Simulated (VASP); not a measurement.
Wanted: the native input for a VASP 6.6.1 run.

| Item | Value |
| --- | --- |
| Task | single point |
| Functional | PBE |
| Potentials or basis | VASP PAW PBE potentials, release 64 (Ta_pv, Si, Ag) |
| Cutoff | 520 eV |
| k mesh | 4 × 4 × 4 |
| Occupations | gaussian, width 0.1 eV |
| Spin | no spin polarisation |
| Dipole correction | no |
| Further INCAR settings | ALGO = Fast; EDIFF = 1e-06; NBANDS = 37 |

The structure of Ta3Si3Ag lies in POSCAR:

```
Ta3Si3Ag
1.0
    5.0305474073      0.1028381520      0.1402362563
   -1.1984485073      4.8864553718      0.1406001396
   -1.1937891497     -1.5547269402      4.6350597755
Ta Si Ag
3 3 1
Direct
    0.5157894928      0.8907791687      0.5157949153
    0.5153158729      0.5160884234      0.8910077887
    0.8914380845      0.5159400242      0.5159171510
    0.6594050198      0.0759804535      0.0756815155
    0.0751935414      0.6587879746      0.0756904941
    0.0755089782      0.0756098013      0.6589105234
    0.2673490104      0.2668141545      0.2669976121
```

The input as run:

INCAR

```
SYSTEM = Ta3Si3Ag
ALGO = Fast ; EDIFF = 1E-6
ENCUT = 520 ; GGA = PE
ISIF = 2 ; ISMEAR = 0
LASPH = .True. ; LCHARG = .True.
LELF = .True. ; LREAL = .False.
LVHAR = .True. ; LWAVE = .False.
NBANDS = 37 ; NELM = 100
PREC = Accurate ; SIGMA = 0.1
```

KPOINTS

```
k-points
0
Gamma
  4 4 4
  0 0 0
```

Potentials or basis: VASP PAW PBE potentials, release 64 (Ta_pv, Si, Ag).

Command:

```bash
$ cat potpaw_PBE.64/Ta_pv/POTCAR potpaw_PBE.64/Si/POTCAR potpaw_PBE.64/Ag/POTCAR > POTCAR
$ mpirun -np 1 vasp_std > vasp.out
```

It gave:

* Pressure: -0.1 GPa
* Largest force: 0.019 eV/Å
* Band gap on the k mesh: zero (bands 28 and 29 overlap by 0.47 eV)

Caveat: spin-orbit coupling is left out, which moves the levels of the heavy elements.

Wall time 81 s on 1 thread of Intel(R) Xeon(R) 6975P-C (Granite Rapids), on a shared host, peak memory 0.33 GiB.
